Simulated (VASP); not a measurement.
# A VASP study of GaS (PBEsol + D3(BJ)): structure first, properties next, part 5 of 7

How well does PBEsol + D3(BJ) reproduce what experiment finds for GaS? The cell is relaxed first, and properties follow on it. The start is a cell from a database of measured crystal structures.

VASP 6.6.1, plane waves and PAW; the level of theory is named at each step.

So far, least gap on mesh and path (eV): step 5 (band structure (PBEsol + D3(BJ))) 1.28. The relaxed cell has a = 3.532, c = 14.994 Å (conventional setting).

## 8. Optical spectrum (PBEsol + D3(BJ))

Level of this step: PBEsol with D3(BJ); plane waves and PAW (Ga_d, S) (VASP).

LOPTICS sums transitions from filled to empty bands. The mesh is finer than in the run before. NBANDS is raised for it.

Contents of INCAR:

```
SYSTEM = GaS
PREC = Accurate
ENCUT = 400
EDIFF = 1E-06
NELM = 100
ISMEAR = 0
SIGMA = 0.05
LREAL = .FALSE.
ALGO = Normal
GGA = PS
IVDW = 12
NBANDS = 102
LORBIT = 11
LWAVE = .FALSE.
LCHARG = .FALSE.
KPAR = 4
LOPTICS = .TRUE.
NEDOS = 1500
CSHIFT = 0.1
```

Contents of POSCAR:

```
GaS
1.0
    3.5318761398      0.0000000000      0.0000000000
   -1.7659380699      3.0586944601      0.0000000000
    0.0000000000      0.0000000000     14.9942721555
Ga S
4 4
Direct
    0.3333333333      0.6666666667      0.1694662633
    0.6666666667      0.3333333333      0.6694662633
    0.3333333333      0.6666666667      0.3305337367
    0.6666666667      0.3333333333      0.8305337367
    0.3333333333      0.6666666667      0.5967427434
    0.6666666667      0.3333333333      0.0967427434
    0.3333333333      0.6666666667      0.9032572566
    0.6666666667      0.3333333333      0.4032572566
```

Contents of KPOINTS:

```
Automatic mesh
0
Gamma
9 9 2
0 0 0
```

PAW data sets: Ga_d and S (PBE family, release 64).

Command:

```
$ mpirun -np 4 vasp_std
```

Log:

```text
[... set-up lines as in an earlier step ...]
 entering main loop
       N       E                     dE             d eps       ncg     rms          rms(c)
DAV:   1     0.689242988856E+03    0.68924E+03   -0.20949E+04  6282   0.963E+02
DAV:   2     0.950125731692E+02   -0.59423E+03   -0.50138E+03  4896   0.324E+02
DAV:   3    -0.296568691949E+02   -0.12467E+03   -0.11970E+03  5948   0.100E+02
DAV:   4    -0.368815045847E+02   -0.72246E+01   -0.71667E+01  5688   0.252E+01
DAV:   5    -0.370600246586E+02   -0.17852E+00   -0.17843E+00  7152   0.400E+00    0.136E+01
DAV:   6    -0.362242167314E+02    0.83581E+00   -0.37388E-01  8038   0.878E+00    0.901E+00
DAV:   7    -0.361112293708E+02    0.11299E+00   -0.41023E-01  6180   0.249E+00    0.107E+00
DAV:   8    -0.361020944005E+02    0.91350E-02   -0.89219E-02  5852   0.141E+00    0.114E+00
DAV:   9    -0.361025738855E+02   -0.47948E-03   -0.91292E-03  5860   0.320E-01    0.411E-01
DAV:  10    -0.361021184901E+02    0.45540E-03   -0.98552E-04  6332   0.124E-01    0.854E-02
DAV:  11    -0.361022401805E+02   -0.12169E-03   -0.27915E-04  5542   0.451E-02    0.509E-02
DAV:  12    -0.361022326497E+02    0.75308E-05   -0.17103E-05  6380   0.159E-02    0.461E-02
DAV:  13    -0.361022360626E+02   -0.34129E-05   -0.63652E-06  5254   0.639E-03    0.360E-03
DAV:  14    -0.361022361472E+02   -0.84612E-07   -0.34356E-07  4436   0.246E-03
   1 F= -.38158355E+02 E0= -.38158355E+02  d E =-.226967E-11
 optical routines
 imaginary and real dielectric function
 recalculating local potential from charge density
 direction            1
 direction            2
 direction            3
```

Run time: 41 s. Hardware: 4 MPI ranks of Intel Xeon 6975P-C (Granite Rapids), shared host; peak memory 2.1 GiB.

From OUTCAR (step 8):

```text
   k-points           NKPTS =     24   k-points in BZ     NKDIM =     24   number of bands    NBANDS=    102

   NELECT =      76.0000    total number of electrons

 E-fermi :   4.7970

 k-point     1 :       0.0000    0.0000    0.0000
  band No.  band energies     occupation
    ...
     34       3.0126      2.00000
     35       3.0126      2.00000
     36       3.1171      2.00000
     37       3.1171      2.00000
     38       4.5839      2.00000
     39       6.3369      0.00000
     40       7.0861      0.00000
     41       7.3710      0.00000
     42       7.6815      0.00000
     43       9.1070      0.00000
    ...

 Edisp (eV)   -2.05612

  Total      -0.13250    -0.13250     0.00928     0.00000    -0.00000     0.00000
  in kB      -1.31059    -1.31059     0.09178     0.00000    -0.00000     0.00000
  external pressure =       -0.84 kB  Pullay stress =        0.00 kB

 POSITION                                       TOTAL-FORCE (eV/Angst)
 -----------------------------------------------------------------------------------
     -0.00000      2.03913      2.54102        -0.000000     -0.000000      0.001209
      1.76594      1.01956     10.03816        -0.000000      0.000000      0.001209
     -0.00000      2.03913      4.95611         0.000000     -0.000000     -0.001209
      1.76594      1.01956     12.45325         0.000000      0.000000     -0.001209
     -0.00000      2.03913      8.94772         0.000000     -0.000000     -0.008522
      1.76594      1.01956      1.45059        -0.000000      0.000000     -0.008522
     -0.00000      2.03913     13.54369         0.000000     -0.000000      0.008522
      1.76594      1.01956      6.04655        -0.000000      0.000000      0.008522
 -----------------------------------------------------------------------------------
    total drift:                               -0.000000      0.000000      0.000000

  FREE ENERGIE OF THE ION-ELECTRON SYSTEM (eV)
  ---------------------------------------------------
  free  energy   TOTEN  =       -38.1583545307 eV

  energy  without entropy=      -38.1583545307  energy(sigma->0) =      -38.15835453

 plasma frequency squared (from intraband transitions) (eV^2)
  --------------------------------------------------------------------------------------
       0.000       0.000       0.000
      -0.000       0.000       0.000
       0.000       0.000       0.000

[... 9 parts as in an earlier step ...]

[... 7 further parts left out ...]
```

These are independent-particle spectra without excitons or local fields, and fine structure depends on the mesh and on CSHIFT.

This step gave:

```
bands                : 102
irreducible k-points : 24
Fermi energy         : 4.797 eV
pressure             : -0.08431 GPa
```

The imaginary dielectric function has structure finer than the step of the table below, so its rows give means over 0.5 eV, whole bins alone (the curve runs from 0 to 25.0 eV). Peaks (eV: height): xx 5.10: 18.6, 6.63: 10.3; zz 2.55: 3.57, 3.81: 13.4, 4.17: 15.4, 5.73: 10.9, 6.69: 10.4.

The imaginary dielectric function by photon energy; means over each step:

```
photon energy (eV)      xx      zz
               0.5  0.0270  0.0396
               1.0  0.0585   0.101
               1.5   0.102   0.547
               2.0   0.175   0.740
               2.5   0.411    2.10
               3.0    1.69    1.88
               3.5    4.55    8.21
               4.0    7.98    12.6
               4.5    11.7    11.3
               5.0    17.6    8.77
               5.5    14.8    8.68
               6.0    11.7    8.80
               6.5    9.09    7.94
               7.0    9.36    8.08
               7.5    7.40    7.05
               8.0    6.00    5.41
               8.5    3.62    3.03
               9.0    2.71    2.75
               9.5    2.57    2.67
              10.0    2.10    2.84
              10.5    2.02    2.76
              11.0    1.82    2.68
              11.5    1.32    2.06
              12.0    1.21    1.85
              12.5   0.948    1.18
              13.0   0.774    1.27
              13.5   0.702    1.05
              14.0   0.589   0.888
              14.5   0.508   0.821
              15.0   0.420   0.591
              15.5   0.466   0.556
              16.0   0.419   0.486
              16.5   0.405   0.439
              17.0   0.348   0.527
              17.5   0.341   0.388
              18.0   0.317   0.395
              18.5   0.290   0.349
              19.0   0.298   0.414
              19.5   0.332   0.433
              20.0   0.374   0.363
              20.5   0.254   0.257
              21.0   0.220   0.193
              21.5   0.207   0.215
              22.0   0.212   0.208
              22.5   0.207   0.187
              23.0   0.159   0.152
              23.5   0.145   0.159
              24.0   0.141   0.157
              24.5   0.137   0.145
```

The real dielectric function by photon energy:

```
photon energy (eV)      xx      zz
                 0    7.99    8.03
                 1    8.26    8.45
                 2    9.31    9.17
                 3    12.5    12.3
                 4    12.5    9.99
                 5    7.70   0.135
                 6   -3.41   0.264
                 7   -1.95  -0.231
                 8   -3.61   -3.08
                 9   -2.95   -1.37
                10   -2.21  -0.845
                11   -1.79   -1.76
                12   -1.55   -1.46
                13  -0.986  -0.962
                14  -0.782  -0.884
                15  -0.396  -0.513
                16  -0.246  -0.294
                17  -0.115  -0.108
                18  0.0422  0.0360
                19   0.208   0.162
                20   0.194  0.0766
                21   0.239   0.218
                22   0.306   0.270
                23   0.342   0.368
                24   0.428   0.421
```

The mean of ε2 over directions passes 5 % of its top at 2.48 eV, against a least direct gap of 1.75 eV on this mesh, so the first direct transitions are weak, forbidden or few. The indirect gap (1.28 eV in the band run) doesn't show, since phonons are left out.

## 9. Band structure (PBEsol + D3(BJ) + SOC)

This step: PBEsol with D3(BJ), spin-orbit coupling; plane waves and PAW (Ga_d, S) (VASP 6.6.1).

Levels along the symmetry lines show where the bands peak and cross; KPOINTS_OPT computes them in the converged potential. Spin-orbit coupling needs spinors and the noncollinear program, where each band holds one electron.

Contents of INCAR:

```
SYSTEM = GaS
PREC = Accurate
ENCUT = 400
EDIFF = 1E-06
NELM = 100
ISMEAR = 0
SIGMA = 0.05
LREAL = .FALSE.
ALGO = Normal
GGA = PS
IVDW = 12
LNONCOLLINEAR = .TRUE.
MAGMOM = 0 0 0 0 0 0 0 0 0 0 0 0 0 0 0 0 0 0 0 0 0 0 0 0
NBANDS = 94
GGA_COMPAT = .FALSE.
LASPH = .TRUE.
LSORBIT = .TRUE.
LORBIT = 11
LWAVE = .FALSE.
LCHARG = .FALSE.
KPAR = 2
NCORE = 2
```

POSCAR is that of step 8.

Contents of KPOINTS:

```
Automatic mesh
0
Gamma
5 5 1
0 0 0
```

Contents of KPOINTS_OPT:

```
Line mode
12
Line-mode
Reciprocal
  0.00000000   0.00000000   0.00000000 GAMMA
  0.50000000   0.00000000   0.00000000 M

  0.50000000   0.00000000   0.00000000 M
  0.33333333   0.33333333   0.00000000 K

  0.33333333   0.33333333   0.00000000 K
  0.00000000   0.00000000   0.00000000 GAMMA

  0.00000000   0.00000000   0.00000000 GAMMA
  0.00000000   0.00000000   0.50000000 A

  0.00000000   0.00000000   0.50000000 A
  0.50000000   0.00000000   0.50000000 L

  0.50000000   0.00000000   0.50000000 L
  0.33333333   0.33333333   0.50000000 H

  0.33333333   0.33333333   0.50000000 H
  0.00000000   0.00000000   0.50000000 A

  0.50000000   0.00000000   0.50000000 L
  0.50000000   0.00000000   0.00000000 M

  0.33333333   0.33333333   0.00000000 K
  0.33333333   0.33333333   0.50000000 H
```

Command:

```
$ mpirun -np 4 vasp_ncl
```

Log:

```text
[banner, memory and clock lines left out]
running    4 mpi-ranks, on    1 nodes
 distrk:  each k-point on    2 cores,    2 groups
 distr:  one band on    2 cores,    1 groups

 POSCAR found type information on POSCAR GaS
 POSCAR found :  2 types and       8 ions
 [... a notice as in an earlier step ...]

 LDA part: xc-table for (Slater+PW92), standard interpolation
 POSCAR, INCAR and KPOINTS ok, starting setup
 FFT: planning ... GRIDC
 FFT: planning ... GRID_SOFT
 FFT: planning ... GRID
 WAVECAR not read
 entering main loop
       N       E                     dE             d eps       ncg     rms          rms(c)
DAV:   1     0.831868451641E+03    0.83187E+03   -0.27579E+04  1016   0.210E+03
DAV:   2     0.154602400338E+03   -0.67727E+03   -0.64739E+03   972   0.623E+02
DAV:   3    -0.183995811789E+02   -0.17300E+03   -0.16413E+03  1224   0.206E+02
DAV:   4    -0.358364531044E+02   -0.17437E+02   -0.17196E+02  1128   0.669E+01
DAV:   5    -0.370100859188E+02   -0.11736E+01   -0.11697E+01  1464   0.182E+01    0.138E+01
DAV:   6    -0.361558169743E+02    0.85427E+00   -0.14660E+00  1448   0.197E+01    0.868E+00
DAV:   7    -0.360643986292E+02    0.91418E-01   -0.13002E+00  1168   0.706E+00    0.120E+00
DAV:   8    -0.360552135313E+02    0.91851E-02   -0.30267E-01  1176   0.618E+00    0.151E+00
DAV:   9    -0.360573542332E+02   -0.21407E-02   -0.42686E-02  1288   0.120E+00    0.434E-01
DAV:  10    -0.360564446782E+02    0.90956E-03   -0.32484E-03  1328   0.620E-01    0.254E-01
DAV:  11    -0.360562066370E+02    0.23804E-03   -0.21508E-03  1088   0.224E-01    0.255E-01
DAV:  12    -0.360562479060E+02   -0.41269E-04   -0.35137E-04  1328   0.138E-01    0.344E-02
DAV:  13    -0.360562474976E+02    0.40844E-06   -0.44593E-05  1264   0.549E-02    0.109E-02
DAV:  14    -0.360562504166E+02   -0.29190E-05   -0.23152E-05  1168   0.304E-02    0.177E-02
DAV:  15    -0.360562504865E+02   -0.69855E-07   -0.15571E-06   848   0.903E-03
   1 F= -.38112369E+02 E0= -.38112369E+02  d E =-.622650E-11  mag=     0.0000     0.0000     0.0000
 Start KPOINTS_OPT (optional k-point list driver)
k-point batch [1-5\108]
       N       E                     dE             ncg
DAV:   1     0.218961899724E+04    0.14835E+04     1046
DAV:   2    -0.125322627020E+04   -0.34428E+04     1004
DAV:   3    -0.212311835708E+04   -0.86989E+03     1264
DAV:   4    -0.220393376308E+04   -0.80815E+02     1120
DAV:   5    -0.221002535679E+04   -0.60916E+01     1536
DAV:   6    -0.221009531358E+04   -0.69957E-01     1206
DAV:   7    -0.221009910409E+04   -0.37905E-02     1560
DAV:   8    -0.221009913586E+04   -0.31771E-04     1196
DAV:   9    -0.221009913699E+04   -0.11350E-05      968
DAV:  10    -0.221009913710E+04   -0.10631E-06      724
[...]
k-point batch [106-108\108]
       N       E                     dE             ncg
DAV:   1     0.609906306195E+04   -0.62697E+04      618
DAV:   2     0.408344725180E+04   -0.20156E+04      564
DAV:   3     0.355704731790E+04   -0.52640E+03      696
DAV:   4     0.350401020530E+04   -0.53037E+02      608
DAV:   5     0.349931018281E+04   -0.47000E+01      856
DAV:   6     0.349924932575E+04   -0.60857E-01      696
DAV:   7     0.349924667397E+04   -0.26518E-02      848
DAV:   8     0.349924663310E+04   -0.40870E-04      696
DAV:   9     0.349924663190E+04   -0.12021E-05      688
DAV:  10     0.349924663185E+04   -0.48052E-07      392
```

Elapsed: 5.1 min, on 4 MPI ranks; peak memory 1.4 GiB; 20 min of CPU time.

OUTCAR, selected parts (step 9):

```text
   k-points           NKPTS =      5   k-points in BZ     NKDIM =      5   number of bands    NBANDS=     94

   NELECT =      76.0000    total number of electrons

 E-fermi :   4.8104

 k-point     1 :       0.0000    0.0000    0.0000
  band No.  band energies     occupation
    ...
     72       3.0911      1.00000
     73       3.1642      1.00000
     74       3.1642      1.00000
     75       4.5924      1.00000
     76       4.5924      1.00000
     77       6.3479      0.00000
     78       6.3479      0.00000
     79       7.0961      0.00000
     80       7.0961      0.00000
     81       7.3750      0.00000
    ...

 Edisp (eV)   -2.05612

  Total       0.01911     0.01911     0.09540     0.00000     0.00000     0.00000
  in kB       0.18899     0.18899     0.94364     0.00000     0.00000     0.00000
  external pressure =        0.44 kB  Pullay stress =        0.00 kB

 POSITION                                       TOTAL-FORCE (eV/Angst)
 -----------------------------------------------------------------------------------
     -0.00000      2.03913      2.54102         0.000000     -0.000000      0.002895
      1.76594      1.01956     10.03816        -0.000000      0.000000      0.002895
     -0.00000      2.03913      4.95611         0.000000      0.000000     -0.002895
      1.76594      1.01956     12.45325        -0.000000      0.000000     -0.002895
     -0.00000      2.03913      8.94772        -0.000000      0.000000      0.010660
      1.76594      1.01956      1.45059         0.000000     -0.000000      0.010660
     -0.00000      2.03913     13.54369        -0.000000      0.000000     -0.010660
      1.76594      1.01956      6.04655         0.000000      0.000000     -0.010660
 -----------------------------------------------------------------------------------
    total drift:                               -0.000000     -0.000000      0.000000

  FREE ENERGIE OF THE ION-ELECTRON SYSTEM (eV)
  ---------------------------------------------------
  free  energy   TOTEN  =       -38.1123688700 eV

  energy  without entropy=      -38.1123688700  energy(sigma->0) =      -38.11236887

 Spin-Orbit-Coupling matrix elements
 Ion:    1  E_soc:     -0.0114090
 Ion:    2  E_soc:     -0.0114090
 Ion:    3  E_soc:     -0.0114090
 Ion:    4  E_soc:     -0.0114090
 Ion:    5  E_soc:     -0.0018622
 Ion:    6  E_soc:     -0.0018622
 Ion:    7  E_soc:     -0.0018622
 Ion:    8  E_soc:     -0.0018622

 magnetization (x)
# of ion       s       p       d       tot
------------------------------------------
    1        0.000  -0.000   0.000  -0.000
    2       -0.000   0.000   0.000   0.000
    3       -0.000   0.000  -0.000   0.000
    4        0.000  -0.000   0.000  -0.000
    5        0.000   0.000   0.000   0.000
    6       -0.000  -0.000   0.000  -0.000
    7       -0.000  -0.000   0.000  -0.000
    8        0.000   0.000   0.000   0.000
--------------------------------------------------
tot         -0.000   0.000   0.000   0.000

 magnetization (y)
# of ion       s       p       d       tot
------------------------------------------
    1        0.000   0.000  -0.000  -0.000
    2        0.000   0.000   0.000   0.000
    3        0.000   0.000  -0.000  -0.000
    4        0.000   0.000   0.000   0.000
    5        0.000   0.000   0.000   0.000
    6        0.000  -0.000   0.000  -0.000
    7        0.000  -0.000   0.000  -0.000
    8        0.000   0.000   0.000   0.000
--------------------------------------------------
tot          0.000  -0.000   0.000  -0.000

 magnetization (z)
# of ion       s       p       d       tot
------------------------------------------
    1        0.000   0.000   0.000   0.000
    2        0.000   0.000   0.000   0.000
    3        0.000   0.000   0.000   0.000
    4        0.000   0.000   0.000   0.000
    5        0.000   0.000   0.000   0.000
    6        0.000   0.000   0.000   0.000
    7        0.000   0.000   0.000   0.000
    8        0.000   0.000   0.000   0.000
--------------------------------------------------
tot          0.000   0.000   0.000   0.000

[... 7 parts as in an earlier step ...]

[... 8 further parts left out ...]
```

LASPH is switched on together with spin-orbit coupling, so the change from the scalar run holds both.

Numbers from this step:

* SCF cycles: 15
* bands: 94
* irreducible k-points: 5
* free energy (TOTEN): -38.11 eV
* Fermi energy: 4.810 eV
* pressure: 0.04405 GPa
* least gap on mesh and path: 1.283 eV
* least direct gap on mesh and path: 1.755 eV
* conduction bottom at k: 0.5, 0, 0

On-site spin-orbit energy by atom:

```
atom  on-site spin-orbit energy (eV)
 Ga1                         -0.0114
 Ga2                         -0.0114
 Ga3                         -0.0114
 Ga4                         -0.0114
  S5                         -0.0019
  S6                         -0.0019
  S7                         -0.0019
  S8                         -0.0019
```

The electronic bands at the labelled points (eV, zero at the valence-band top; v1 is the highest filled band, c1 the lowest empty one):

```
          point     v4     v3     v2     v1    c1    c2    c3    c4
              Γ  -1.43  -1.43   0.00   0.00  1.76  1.76  2.50  2.50
0.45 of the way  -1.25  -1.25  -0.59  -0.59  2.33  2.33  2.81  2.81
              M  -2.54  -2.54  -1.83  -1.83  1.28  1.28  1.51  1.51
0.45 of the way  -2.42  -2.42  -1.81  -1.81  1.95  1.95  2.04  2.04
              K  -2.18  -2.18  -2.16  -2.16  1.33  1.33  2.05  2.05
0.45 of the way  -1.16  -1.16  -1.14  -1.14  2.64  2.64  2.97  2.97
              Γ  -1.43  -1.43   0.00   0.00  1.76  1.76  2.50  2.50
0.55 of the way  -1.41  -1.41  -0.32  -0.32  1.97  1.97  2.44  2.44
              A  -0.85  -0.85  -0.85  -0.85  2.25  2.25  2.25  2.25
0.55 of the way  -0.99  -0.99  -0.99  -0.99  2.16  2.16  2.16  2.16
              L  -2.18  -2.18  -2.18  -2.18  1.55  1.55  1.55  1.55
0.55 of the way  -2.06  -2.06  -2.04  -2.04  1.98  1.98  1.99  1.99
              H  -1.99  -1.99  -1.97  -1.97  1.62  1.62  1.64  1.64
0.55 of the way  -0.89  -0.89  -0.89  -0.89  2.97  2.97  2.98  2.98
              A  -0.85  -0.85  -0.85  -0.85  2.25  2.25  2.25  2.25
      jump to L  -2.18  -2.18  -2.18  -2.18  1.55  1.55  1.55  1.55
0.45 of the way  -2.44  -2.44  -1.94  -1.94  1.36  1.36  1.69  1.69
              M  -2.54  -2.54  -1.83  -1.83  1.28  1.28  1.51  1.51
      jump to K  -2.18  -2.18  -2.16  -2.16  1.33  1.33  2.05  2.05
0.45 of the way  -2.08  -2.08  -2.06  -2.06  1.40  1.40  1.93  1.93
              H  -1.99  -1.99  -1.97  -1.97  1.62  1.62  1.64  1.64
```

Of the projections kept (Ga, S), the largest for each band there; the rest of the weight can lie on other orbitals:

```
point       v4       v3       v2       v1       c1       c2       c3       c4
    Γ   S 0.83   S 0.83   S 0.73   S 0.73  Ga 0.53  Ga 0.53   S 0.52   S 0.52
    M   S 0.82   S 0.82  Ga 0.55  Ga 0.55  Ga 0.56  Ga 0.56  Ga 0.75  Ga 0.75
    K  Ga 0.65  Ga 0.65  Ga 0.65  Ga 0.65  Ga 0.65  Ga 0.65  Ga 0.52  Ga 0.52
    Γ   S 0.83   S 0.83   S 0.73   S 0.73  Ga 0.53  Ga 0.53   S 0.52   S 0.52
    A   S 0.67   S 0.67   S 0.67   S 0.67   S 0.52   S 0.52   S 0.52   S 0.52
    L  Ga 0.56  Ga 0.56  Ga 0.56  Ga 0.56  Ga 0.59  Ga 0.59  Ga 0.59  Ga 0.59
```

The gap moves by -0.00 eV against PBEsol with D3(BJ), which ran on another mesh.

(Part 5 of 7 ends here.)

[Lines on the potential files, build, host, timing and source positions are cut from VASP's logs without a mark.]

[Logs are printed without paths, hosts, clocks, repeated set-up lines and the standing remarks that a program may print on its own settings, such as how far it seeks lower states.]

[Hosts, paths, dates, database ids (printed as entryN), source tags and the programs' standing remarks are cut or masked in the printed files.]

[A measured line is paired with the nearest computed mode of its activity, which favours agreement.]

[In band tables of VASP the shares of atoms and orbitals are scaled to a sum of 1 inside the atoms' spheres.]
